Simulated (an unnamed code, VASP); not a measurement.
# Cross-check of Zr between VASP and the unnamed code, part 2 of 2

Wanted: the spread between two codes on one cell, functional and k mesh. Of the first pair: The cell is taken from a series of runs on this material, whose earlier steps may have relaxed, scaled, displaced or heated it; both programs get it as it stands.

VASP 6.6.1 and the unnamed code.

So far. Step 4 (Side by side): The forces differ by 2.1 meV/Å r.m.s., which is 4.6 % of the r.m.s. force of 0.046 eV/Å (both taken over all components). Where the cell holds vacuum, a pressure given here is an average over it and none of the material.

## Step 5: unnamed code: relaxation, PBEsol

Level of this step: the unnamed code beside VASP: Kohn-Sham DFT, plane waves, PBEsol (unnamed code).

The two programs are compared at the cell with which this relaxation starts, whose forces are those of its first step.

The structure compared here is the start of the unnamed-code relaxation; VASP solves that cell, so the two are compared at the walk's first step.

Input file input.yaml:

```yaml
crystal:
  lattice:
    - [3.232, 0.0, 0.0]
    - [-1.616, 2.798994105, 0.0]
    - [0.0, 0.0, 25.8675]
  atoms:
    - { symbol: Zr, position: [0.333333333, 0.666666667, 0.748719436] }
    - { symbol: Zr, position: [0.666666667, 0.333333333, 0.649231661] }
    - { symbol: Zr, position: [0.333333333, 0.666666667, 0.549743887] }
    - { symbol: Zr, position: [0.666666667, 0.333333333, 0.450256113] }
    - { symbol: Zr, position: [0.333333333, 0.666666667, 0.350768339] }
    - { symbol: Zr, position: [0.666666667, 0.333333333, 0.251280564] }
kpoints:
  mp_grid: { grid: [12, 12, 1] }
scf:
  occupations: { method: fermi_dirac, width: 0.05 }
  n_extra_bands: 8
hamiltonian:
  xc: pbesol
  pseudopotentials: { kind: paw, paw: { folder: soft_1 }, xc_functional: pbe }
output:
  forces: true
  write_potential: true
  volumetric_format: []
relax:
  f_tol: 0.03
  max_steps: 45
  constraints: [{ sites: [2, 3] }]
```

The run is started by

```sh
> dft run input.yaml --threads 4 --pin off --max-ram 14336MiB --backend cpu --events-out ev --progress --plain --runs-dir out
```

Numbers of over 12 decimals in the logs are rounded to 6 here.

What it wrote:

```text
[...]
Crystal: 6 atoms, lattice volume = 234.006 Å³
Basis set: ecut = 420 eV, 4671 PW (Γ), exchange–correlation on 48×48×360 points (8 copies of the dense FFT grid, shifted against one another)
Bands: 44, of which v1, the nominal top of the filled ones, is band 36 counted from 1 (35 counted from 0)
Symmetry: 12 space group operations
[...]
k-points: 19 of 144
[...]
--- Relaxed structure (4 steps of the walk, 4 accepted, 0 SCFs on fresh bases) ---
  F+E_penalty+E_count = -24769.97740726 eV   max|allowed force component| = 6.931e-3 eV/Å
  atoms:
    - { symbol: Zr, position: [0.333333, 0.666667, 0.741018] }
    - { symbol: Zr, position: [0.666667, 0.333333, 0.649051] }
    - { symbol: Zr, position: [0.333333, 0.666667, 0.549744] }
    - { symbol: Zr, position: [0.666667, 0.333333, 0.450256] }
    - { symbol: Zr, position: [0.333333, 0.666667, 0.350949] }
    - { symbol: Zr, position: [0.666667, 0.333333, 0.258982] }
[key lines of the parts left out:]
SCF converged after 6 iterations
Free energy (F): -24769.977407 eV
Fermi energy:    6.640525 eV
```

Wall time 39 s (4 threads of Intel Xeon at 2.50GHz (Skylake/Cascade Lake), shared host); peak memory 0.7 GiB.

## Step 6: VASP: single point, PBEsol, start cell, pair 2

The same cell, functional, mesh and smearing now go to VASP, with its own data sets.

Input file INCAR:

```
SYSTEM = Zr
PREC = Accurate
ENCUT = 400
EDIFF = 1E-06
NELM = 120
ISMEAR = -1
SIGMA = 0.05
LREAL = .FALSE.
ALGO = Normal
GGA = PS
NBANDS = 44
LASPH = .TRUE.
LORBIT = 11
LWAVE = .FALSE.
LCHARG = .FALSE.
ISIF = 2
GGA_COMPAT = .FALSE.
KPAR = 2
```

Input file POSCAR:

```
Zr
1.0
    3.2320000000      0.0000000000      0.0000000000
   -1.6160000000      2.7989941050      0.0000000000
    0.0000000000      0.0000000000     25.8675000000
Zr
6
Direct
    0.3333333333      0.6666666480      0.7487194356
    0.6666666667      0.3333333146      0.6492316614
    0.3333333333      0.6666666480      0.5497438871
    0.6666666667      0.3333333146      0.4502561129
    0.3333333333      0.6666666480      0.3507683386
    0.6666666667      0.3333333146      0.2512805644
```

Input file KPOINTS:

```
Automatic mesh
0
Gamma
12 12 1
0 0 0
```

Potentials, in the order of the species: Zr_sv (PBE family, release 64).

The run is started by

```sh
> mpirun -np 2 vasp_std
```

What it wrote:

```text
[banner, memory and clock lines left out]
running    2 mpi-ranks, on    1 nodes
[...]
[... a notice as in an earlier step ...]

 LDA part: xc-table for (Slater+PW92), standard interpolation
 POSCAR, INCAR and KPOINTS ok, starting setup
[...]
entering main loop
       N       E                     dE             d eps       ncg     rms          rms(c)
DAV:   1     0.641212122773E+03    0.64121E+03   -0.34784E+04  1992   0.127E+03
DAV:   2     0.119122188136E+02   -0.62930E+03   -0.61876E+03  1904   0.410E+02
DAV:   3    -0.478155601774E+02   -0.59728E+02   -0.58369E+02  2704   0.806E+01
DAV:   4    -0.561559057551E+02   -0.83403E+01   -0.82766E+01  2784   0.299E+01
[...]
DAV:  28    -0.523659461996E+02   -0.86642E-05   -0.54852E-06  1500   0.101E-02    0.269E-03
DAV:  29    -0.523659499668E+02   -0.37672E-05   -0.14916E-06  1184   0.477E-03    0.283E-03
DAV:  30    -0.523659502486E+02   -0.28183E-06   -0.11256E-06  1132   0.419E-03
   1 F= -.52365950E+02 E0= -.52329079E+02  d E =-.737417E-01
```

From OUTCAR (step 6):

```text
  Total       -5.4793405     -5.4793405     -4.6170484      0.0000000     -0.0000000     -0.0000000
  in kB      -37.5155296    -37.5155296    -31.6116540      0.0000000     -0.0000000     -0.0000000
  external PRESSURE =     -35.5475711 kB  Pullay stress =       0.0000000 kB

 POSITION                                       TOTAL-FORCE (eV/Angst)
 -----------------------------------------------------------------------------------
      0.00000      1.86600     19.36750         0.000000      0.000000     -0.693076
      1.61600      0.93300     16.79400        -0.000000     -0.000000      0.583603
      0.00000      1.86600     14.22050        -0.000000     -0.000000      0.010470
      1.61600      0.93300     11.64700         0.000000      0.000000     -0.010470
      0.00000      1.86600      9.07350         0.000000      0.000000     -0.583603
      1.61600      0.93300      6.50000        -0.000000     -0.000000      0.693076
 -----------------------------------------------------------------------------------
    total drift:                               -0.000326      0.000565      0.000000

  FREE ENERGIE OF THE ION-ELECTRON SYSTEM (eV)
  ---------------------------------------------------
  free  energy   TOTEN  =       -52.3659502486 eV

  energy  without entropy=      -52.2922085979  energy(sigma->0) =      -52.32907942

[... 2 parts as in an earlier step ...]

[... 1 further part left out ...]
[key lines of the parts left out:]
E-fermi :   3.6818
```

## Step 7: Comparison

Forces (eV/Å; atoms numbered as in POSCAR):

```csv
atom,"unnamed code x, y, z","VASP x, y, z"
Zr1,"0.000, 0.000, -0.698","0.000, 0.000, -0.693"
Zr2,"0.000, 0.000, 0.583","0.000, 0.000, 0.584"
Zr3,"0.000, 0.000, 0.010","0.000, 0.000, 0.010"
Zr4,"0.000, 0.000, -0.010","0.000, 0.000, -0.010"
Zr5,"0.000, 0.000, -0.583","0.000, 0.000, -0.584"
Zr6,"0.000, 0.000, 0.698","0.000, 0.000, 0.693"
```

The forces differ by 1.6 meV/Å r.m.s., which is 0.5 % of the r.m.s. force of 0.302 eV/Å (both taken over all components). Where the cell holds vacuum, a pressure given here is an average over it and none of the material.

## Step 8: unnamed code: relaxation, PBEsol

This run makes the geometry at which the two programs are then compared.

The structure compared here is the end of the unnamed-code relaxation.

This is the run of step 5 again, met here at its other cell.

## Step 9: VASP: single point, PBEsol, relaxed atoms in a fixed cell, pair 3

The same cell, functional, mesh and smearing now go to VASP, with its own data sets.

INCAR is that of step 6.

Input file POSCAR:

```
Zr
1.0
    3.2320000000      0.0000000000      0.0000000000
   -1.6160000000      2.7989941050      0.0000000000
    0.0000000000      0.0000000000     25.8675000000
Zr
6
Direct
    0.3333333333      0.6666666667      0.7410178074
    0.6666666666      0.3333333334      0.6490514814
    0.3333333333      0.6666666667      0.5497438870
    0.6666666666      0.3333333334      0.4502561130
    0.3333333333      0.6666666667      0.3509485186
    0.6666666666      0.3333333334      0.2589821926
```

KPOINTS is that of step 6.

The run is started by

```sh
> mpirun -np 2 vasp_std
```

What it wrote:

```text
[... set-up lines as in an earlier step ...]
 entering main loop
       N       E                     dE             d eps       ncg     rms          rms(c)
[... 29 cycles as in an earlier step ...]
   1 F= -.52520024E+02 E0= -.52492642E+02  d E =-.547637E-01
```

From OUTCAR (step 9):

```text
[... 6 parts as in an earlier step ...]

[... 1 further part left out ...]
[key lines of the parts left out:]
E-fermi :   3.6653
```

## Step 10: Differences

Forces (eV/Å; atoms numbered as in POSCAR):

```csv
atom,"unnamed code x, y, z","VASP x, y, z"
Zr1,"0.000, 0.000, -0.006","0.000, 0.000, 0.001"
Zr2,"0.000, 0.000, 0.007","0.000, 0.000, 0.006"
Zr3,"0.000, 0.000, -0.137","0.000, 0.000, -0.137"
Zr4,"0.000, 0.000, 0.137","0.000, 0.000, 0.137"
Zr5,"0.000, 0.000, -0.007","0.000, 0.000, -0.006"
Zr6,"0.000, 0.000, 0.006","0.000, 0.000, -0.001"
```

The forces differ by 2.2 meV/Å r.m.s., which is 4.7 % of the r.m.s. force of 0.046 eV/Å (both taken over all components). Where the cell holds vacuum, a pressure given here is an average over it and none of the material.

## Step 11: Outcome

```yaml
r_m_s_force_difference_single_point_pbesol_pair_1: 2.1 meV/Å
r_m_s_force_difference_single_point_pbesol_start_cell_pair_2: 0.52 % of the r.m.s. force
r_m_s_force_difference_single_point_pbesol_relaxed_atoms_in_a_fixed_cell_pair_3: 2.2 meV/Å
```

What this shows: The r.m.s. force difference is 2.2 meV/Å (single point, PBEsol, relaxed atoms in a fixed cell, pair 3), within the 12 meV/Å picked in this series as the mark of a large difference. Pairs 1 and 3 hold one cell, so they aren't independent. Such differences can come from data sets, numerical settings and the points named under the comparisons, not from the functional's error against experiment.

[Lines on the potential files, build, host, timing and source positions are cut from VASP's logs without a mark.]

[Logs are printed without paths, hosts, clocks, repeated set-up lines and the standing remarks that a program may print on its own settings, such as how far it seeks lower states.]

[Hosts, paths, dates, database ids (printed as entryN), source tags and the programs' standing remarks are cut or masked in the printed files.]

[VASP runs that did not converge can be left out without a line of their own.]
